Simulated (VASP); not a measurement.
# TiAu (Pm-3m) in VASP: single point with r2SCAN

Aim: the single point of TiAu with r2SCAN.

All numbers are computed with VASP 6.6.1; they aren't measurements. Logs are shortened: lines on timing, memory, paths and dates and some standing lists are left out, and cuts for length are marked.

## (1) The cell of the first run

It takes space group Pm-3m (No. 221, cubic). Conventional cell: a = 3.254 Å, b = 3.254 Å, c = 3.254 Å, α = 90.00°, β = 90.00°, γ = 90.00°. Within 3.7 Å of Ti (site symmetry m-3m) lie 8 Au at 2.82 Å and 6 Ti at 3.25 Å. Within 3.7 Å of Au (site symmetry m-3m) lie 8 Ti at 2.82 Å and 6 Au at 3.25 Å.

## (2) Single point, r2SCAN

Input file POSCAR:

```
TiAu
1.0
    3.2540000000      0.0000000000      0.0000000000
    0.0000000000      3.2540000000      0.0000000000
    0.0000000000      0.0000000000      3.2540000000
Ti Au
1 1
Direct
    0.5000000000      0.5000000000      0.5000000000
    0.0000000000      0.0000000000      0.0000000000
```

Input file INCAR.step1:

```
PREC     = Accurate       # precision mode
ENCUT    = 520            # plane-wave cutoff, eV
ISMEAR   = 0              # smearing method
SIGMA    = 0.15           # smearing width, eV
LREAL    = F              # projectors in reciprocal space
LASPH    = T              # aspherical terms in the spheres
NELM     = 100            # most SCF steps
NBANDS   = 18             # bands
GGA      = PE             # functional
ALGO     = Normal         # electronic algorithm
EDIFF    = 1E-4           # SCF threshold, eV
LWAVE    = T              # write WAVECAR
LCHARG   = F              # write CHGCAR
```

Input file INCAR.step2:

```
PREC     = Accurate       # precision mode
ENCUT    = 520            # plane-wave cutoff, eV
EDIFF    = 1E-6           # SCF threshold, eV
ISMEAR   = 0              # smearing method
SIGMA    = 0.15           # smearing width, eV
LREAL    = F              # projectors in reciprocal space
LASPH    = T              # aspherical terms in the spheres
NELM     = 100            # most SCF steps
ALGO     = Normal         # electronic algorithm
ISIF     = 2              # what is computed and relaxed
LWAVE    = F              # write WAVECAR
LCHARG   = F              # write CHGCAR
METAGGA  = R2SCAN         # meta-GGA
LMIXTAU  = T            
NBANDS   = 18             # bands
ISTART   = 1
```

Input file KPOINTS:

```
Automatic mesh
0
Gamma
  14 14 14
```

Potentials or basis: VASP PAW PBE potentials, release 64 (Ti_sv, Au).

Command:

```sh
cat potpaw_PBE.64/Ti_sv/POTCAR potpaw_PBE.64/Au/POTCAR > POTCAR
cp INCAR.step1 INCAR
mpirun -np 1 vasp_std > vasp.out
cp INCAR.step2 INCAR
mpirun -np 1 vasp_std > vasp.out
```

OUTCAR:

```text
PREC = Accurate
   ENCUT = 520
   EDIFF = 1E-6
   ISMEAR = 0
   LREAL = F
   LASPH = T
   NELM = 100
   ISIF = 2
   METAGGA = R2SCAN
   ISTART = 1

 ion  position               nearest neighbor table
   1  0.500  0.500  0.500-   2 2.82   2 2.82   2 2.82   2 2.82   2 2.82   2 2.82   2 2.82   2 2.82

   2  0.000  0.000  0.000-   1 2.82   1 2.82   1 2.82   1 2.82   1 2.82   1 2.82   1 2.82   1 2.82

  LATTYP: Found a simple cubic cell.
 ALAT       =     3.2540000000

  Lattice vectors:

 A1 = (   3.2540000000,   0.0000000000,   0.0000000000)
 A2 = (   0.0000000000,   3.2540000000,   0.0000000000)
 A3 = (   0.0000000000,   0.0000000000,   3.2540000000)

Analysis of symmetry for initial positions (statically):
=====================================================================
 Subroutine PRICEL returns:
 Original cell was already a primitive cell.

 Routine SETGRP: Setting up the symmetry group for a
 simple cubic supercell.

 Subroutine GETGRP returns: Found 48 space group operations
 (whereof 48 operations were pure point group operations)
 out of a pool of 48 trial point group operations.

The static configuration has the point symmetry O_h .

Analysis of symmetry for dynamics (positions and initial velocities):
=====================================================================
 Subroutine PRICEL returns:
 Original cell was already a primitive cell.

 Routine SETGRP: Setting up the symmetry group for a
 simple cubic supercell.

 Subroutine GETGRP returns: Found 48 space group operations
 (whereof 48 operations were pure point group operations)
 out of a pool of 48 trial point group operations.

The dynamic configuration has the point symmetry O_h .

 Subroutine INISYM returns: Found 48 space group operations
 (whereof 48 operations are pure point group operations),
 and found     1 'primitive' translations

----------------------------------------------------------------------------------------

                                     Primitive cell

  volume of cell :      34.4550

  direct lattice vectors                    reciprocal lattice vectors
     3.254000000  0.000000000  0.000000000     0.307314075  0.000000000  0.000000000
     0.000000000  3.254000000  0.000000000     0.000000000  0.307314075  0.000000000
     0.000000000  0.000000000  3.254000000     0.000000000  0.000000000  0.307314075

  length of vectors
     3.254000000  3.254000000  3.254000000     0.307314075  0.307314075  0.307314075

  position of ions in fractional coordinates (direct lattice)
     0.500000000  0.500000000  0.500000000
     0.000000000  0.000000000  0.000000000

  ion indices of the primitive-cell ions
   primitive index   ion index
                 1           1
                 2           2

----------------------------------------------------------------------------------------

 KPOINTS: Automatic mesh

Automatic generation of k-mesh.
 Grid dimensions read from file:
 generate k-points for:   14   14   14

 Generating k-lattice:

  Cartesian coordinates                     Fractional coordinates (reciprocal lattice)
     0.021951005  0.000000000  0.000000000     0.071428571  0.000000000  0.000000000
     0.000000000  0.021951005  0.000000000     0.000000000  0.071428571  0.000000000
     0.000000000  0.000000000  0.021951005     0.000000000  0.000000000  0.071428571

  Length of vectors
     0.021951005  0.021951005  0.021951005

  Shift w.r.t. Gamma in fractional coordinates (k-lattice)
     0.000000000  0.000000000  0.000000000

 Subroutine IBZKPT returns following result:
 ===========================================

 Found    120 irreducible k-points:

 Following reciprocal coordinates:
            Coordinates               Weight
  0.000000  0.000000  0.000000      1.000000
  0.071429  0.000000  0.000000      6.000000
  0.142857  0.000000  0.000000      6.000000
  0.214286  0.000000  0.000000      6.000000
  0.285714  0.000000  0.000000      6.000000
  0.357143  0.000000  0.000000      6.000000
[... 16 lines left out ...]
  0.285714  0.214286  0.000000     24.000000
  0.357143  0.214286  0.000000     24.000000
 [... further k-points ...]
   k-points           NKPTS =    120   k-points in BZ     NKDIM =    120   number of bands    NBANDS=     18
   number of dos      NEDOS =    301   number of ions     NIONS =      2
   total plane-waves  NPLWV =  13824
   dimension x,y,z NGX =    24 NGY =   24 NGZ =   24
   dimension x,y,z NGXF=    48 NGYF=   48 NGZF=   48
   ions per type =               1   1
   NGX,Y,Z   is equivalent  to a cutoff of  12.26, 12.26, 12.26 a.u.
   NGXF,Y,Z  is equivalent  to a cutoff of  24.52, 24.52, 24.52 a.u.
 SYSTEM =  unknown system
   PREC   = accura    normal or accurate (medium, high low for compatibility)
   ISTART =      1    job   : 0-new  1-cont  2-samecut
   ICHARG =      0    charge: 1-file 2-atom 10-const
   ISPIN  =      1    spin polarized calculation?
   LNONCOLLINEAR =      F non collinear calculations
   LSORBIT =      F    spin-orbit coupling
   LASPH  =      T    aspherical Exc in radial PAW
   ENCUT  =  520.0 eV  38.22 Ry    6.18 a.u.   6.05  6.05  6.05*2*pi/ulx,y,z
   NELM   =    100;   NELMIN=  2; NELMDL=  0     # of ELM steps
   EDIFF  = 0.1E-05   stopping-criterion for ELM
   LREAL  =      F    real-space projection
   EDIFFG = 0.1E-04   stopping-criterion for IOM
   NSW    =      0    number of steps for IOM
   IBRION =     -1    ionic relax: 0-MD 1-quasi-New 2-CG
   NFREE  =      0    steps in history (QN), initial steepest desc. (CG)
   ISIF   =      2    stress and relaxation
   ISYM   =      2    0-nonsym 1-usesym 2-fastsym
   POTIM  = 0.5000    time-step for ionic-motion
   TEBEG  =    0.0;   TEEND  =   0.0 temperature during run
   PSTRESS=    0.0 pullay stress
   NELECT =      23.0000    total number of electrons
   NUPDOWN=      -1.0000    fix difference up-down
   EMIN   =  10.00;   EMAX   =-10.00  energy-range for DOS
   EFERMI =   0.00;   METHOD = LEGACY
   ISMEAR =     0;   SIGMA  =   0.15  broadening in eV -4-tet -1-fermi 0-gaus
   EFERMI_NEDOS =   21; number of points for ismear=-14 and -15
   IALGO  =     38    algorithm
   IMIX   =      4    mixing-type and parameters
     AMIX     =   0.40;   BMIX     =  1.00
     AMIX_MAG =   1.60;   BMIX_MAG =  1.00
  volume/ion in A,a.u.               =      17.23       116.26
  Fermi-wavevector in a.u.,A,eV,Ry     =   1.430759  2.703743 27.852106  2.047072
  Thomas-Fermi vector in A             =   2.550570
   LORBIT       =      0    0 simple, 1 ext, 2 COOP (PROOUT), +10 PAW based schemes
   METAGGA = R2SCAN    functional components
   LHFCALC =     F    Hartree Fock is set to
   AEXX    =    0.0000 exact exchange contribution
   IVDW    =     0    specifies the selected vdW correction
   LEPSILON=     F    determine dielectric tensor
   LRPA    =     F    only Hartree local field effects (RPA)
 non-spin polarized calculation
 Gauss-broadening in eV      SIGMA  =   0.15
  energy-cutoff  :      520.00
  volume of cell :       34.46
 maximum number of plane-waves:       952
   NGX = 13   NGY = 13   NGZ = 13

 number of electron      23.0000002 magnetization

 Free energy of the ion-electron system (eV)
  ---------------------------------------------------
  ext. energy  EPLUGINS =         0.00000000
  ---------------------------------------------------
  free energy    TOTEN  =       -64.21736079 eV

  energy without entropy =      -64.17741740  energy(sigma->0) =      -64.19738909

 E-fermi :   9.3278     XC(G=0): -13.1122

 val. band max:        9.3251947857   @ k =   0.2143   0.2143   0.0714
 cond. band min:       9.3312772324   @ k =   0.3571   0.2143   0.0714
 fundamental gap:      0.0060824468
 Fermi energy:         9.3278391207

 k-point     1 :       0.0000    0.0000    0.0000
  band No.  band energies     occupation
      1     -50.6507      2.00000
      2     -25.7795      2.00000
      3     -25.7795      2.00000
      4     -25.7795      2.00000
      5       0.1703      2.00000
      6       2.7212      2.00000
[... 10 lines left out ...]
     17      16.2914      0.00000
     18      16.2914      0.00000

 k-point     2 :       0.0714    0.0000    0.0000
  band No.  band energies     occupation
      1     -50.6501      2.00000
      2     -25.7861      2.00000
      3     -25.7791      2.00000
      4     -25.7791      2.00000
      5       0.2633      2.00000
      6       2.7481      2.00000
[... 10 lines left out ...]
     17      16.5486      0.00000
     18      16.5486      0.00000

 k-point     3 :       0.1429    0.0000    0.0000
  band No.  band energies     occupation
      1     -50.6486      2.00000
      2     -25.8047      2.00000
      3     -25.7781      2.00000
      4     -25.7781      2.00000
      5       0.5343      2.00000
      6       2.8252      2.00000
[... 10 lines left out ...]
     17      17.2415      0.00000
     18      17.2415      0.00000

 k-point     4 :       0.2143    0.0000    0.0000
  band No.  band energies     occupation
      1     -50.6463      2.00000
      2     -25.8313      2.00000
      3     -25.7765      2.00000
      4     -25.7765      2.00000
      5       0.9554      2.00000
      6       2.9422      2.00000
[... 10 lines left out ...]
     17      18.2289      0.00000
     18      18.2289      0.00000

 k-point     5 :       0.2857    0.0000    0.0000
  band No.  band energies     occupation
      1     -50.6438      2.00000
      2     -25.8608      2.00000
      3     -25.7748      2.00000
      4     -25.7748      2.00000
      5       1.4670      2.00000
      6       3.0805      2.00000
[... 10 lines left out ...]
     17      19.4004      0.00000
     18      19.4004      0.00000

 k-point     6 :       0.3571    0.0000    0.0000
  band No.  band energies     occupation
      1     -50.6416      2.00000
      2     -25.8872      2.00000
      3     -25.7733      2.00000
      4     -25.7733      2.00000
      5       1.9615      2.00000
      6       3.2144      2.00000
[... 307 lines left out ...]
 k-point    21 :       0.5000    0.1429    0.0000
  band No.  band energies     occupation
      1     -50.6376      2.00000
      2     -25.9077      2.00000
      3     -25.7941      2.00000
      4     -25.7694      2.00000
      5       2.6104      2.00000
      6       3.5242      2.00000
[... 10 lines left out ...]
     17      19.4090      0.00000
     18      21.4583      0.00000

 k-point    22 :       0.2143    0.2143    0.0000
  band No.  band energies     occupation
      1     -50.6422      2.00000
      2     -25.8296      2.00000
      3     -25.8225      2.00000
      4     -25.7727      2.00000
      5       1.6337      2.00000
      6       3.2024      2.00000
[... 10 lines left out ...]
     17      15.4918      0.00000
     18      19.4084      0.00000

 k-point    23 :       0.2857    0.2143    0.0000
  band No.  band energies     occupation
      1     -50.6398      2.00000
      2     -25.8546      2.00000
      3     -25.8226      2.00000
      4     -25.7706      2.00000
      5       2.0292      2.00000
      6       3.2985      2.00000
[... 10 lines left out ...]
     17      15.9674      0.00000
     18      20.2637      0.00000

 k-point    24 :       0.3571    0.2143    0.0000
  band No.  band energies     occupation
      1     -50.6377      2.00000
      2     -25.8796      2.00000
      3     -25.8202      2.00000
      4     -25.7686      2.00000
      5       2.3752      2.00000
      6       3.3457      2.00000
[... 10 lines left out ...]
     17      16.7295      0.00000
     18      21.2685      0.00000

 [... further k-points ...]

------------------------ aborting loop because EDIFF is reached ----------------------------------------

  FORCE on cell =-STRESS in cart. coord.  units (eV):
  Direction    XX          YY          ZZ          XY          YZ          ZX
  --------------------------------------------------------------------------------------
  -------------------------------------------------------------------------------------
  Total       -0.2903455     -0.2903455     -0.2903455      0.0000000     -0.0000000      0.0000000
  in kB      -13.5012186    -13.5012186    -13.5012186      0.0000000     -0.0000000      0.0000000
  external PRESSURE =     -13.5012186 kB  Pullay stress =       0.0000000 kB

 VOLUME and BASIS-vectors are now :
 -----------------------------------------------------------------------------
  energy-cutoff  :      520.00
  volume of cell :       34.46
      direct lattice vectors                 reciprocal lattice vectors
     3.254000000  0.000000000  0.000000000     0.307314075  0.000000000  0.000000000
     0.000000000  3.254000000  0.000000000     0.000000000  0.307314075  0.000000000
     0.000000000  0.000000000  3.254000000     0.000000000  0.000000000  0.307314075

 POSITION                                       TOTAL-FORCE (eV/Angst)
 -----------------------------------------------------------------------------------
      1.62700      1.62700      1.62700         0.000000      0.000000      0.000000
      0.00000      0.00000      0.00000         0.000000      0.000000      0.000000
 -----------------------------------------------------------------------------------
    total drift:                                0.000000      0.000000     -0.000000

  FREE ENERGIE OF THE ION-ELECTRON SYSTEM (eV)
  ---------------------------------------------------
  free  energy   TOTEN  =       -64.2173607901 eV

  energy  without entropy=      -64.1774173983  energy(sigma->0) =      -64.19738909
```

Run time: 3.5 min. Hardware: 1 thread of Intel Xeon 8259CL, shared host; peak memory 0.21 GiB.

Results:

* Free energy: -64.2174 eV
* Pressure: -1.4 GPa
* Band gap on the k mesh: zero (an odd number of electrons rules out a gap without spin polarisation)

Caveat: the PAW data sets were made with another functional, which shifts forces and pressure a little; spin-orbit coupling is left out, which moves the levels of the heavy elements.
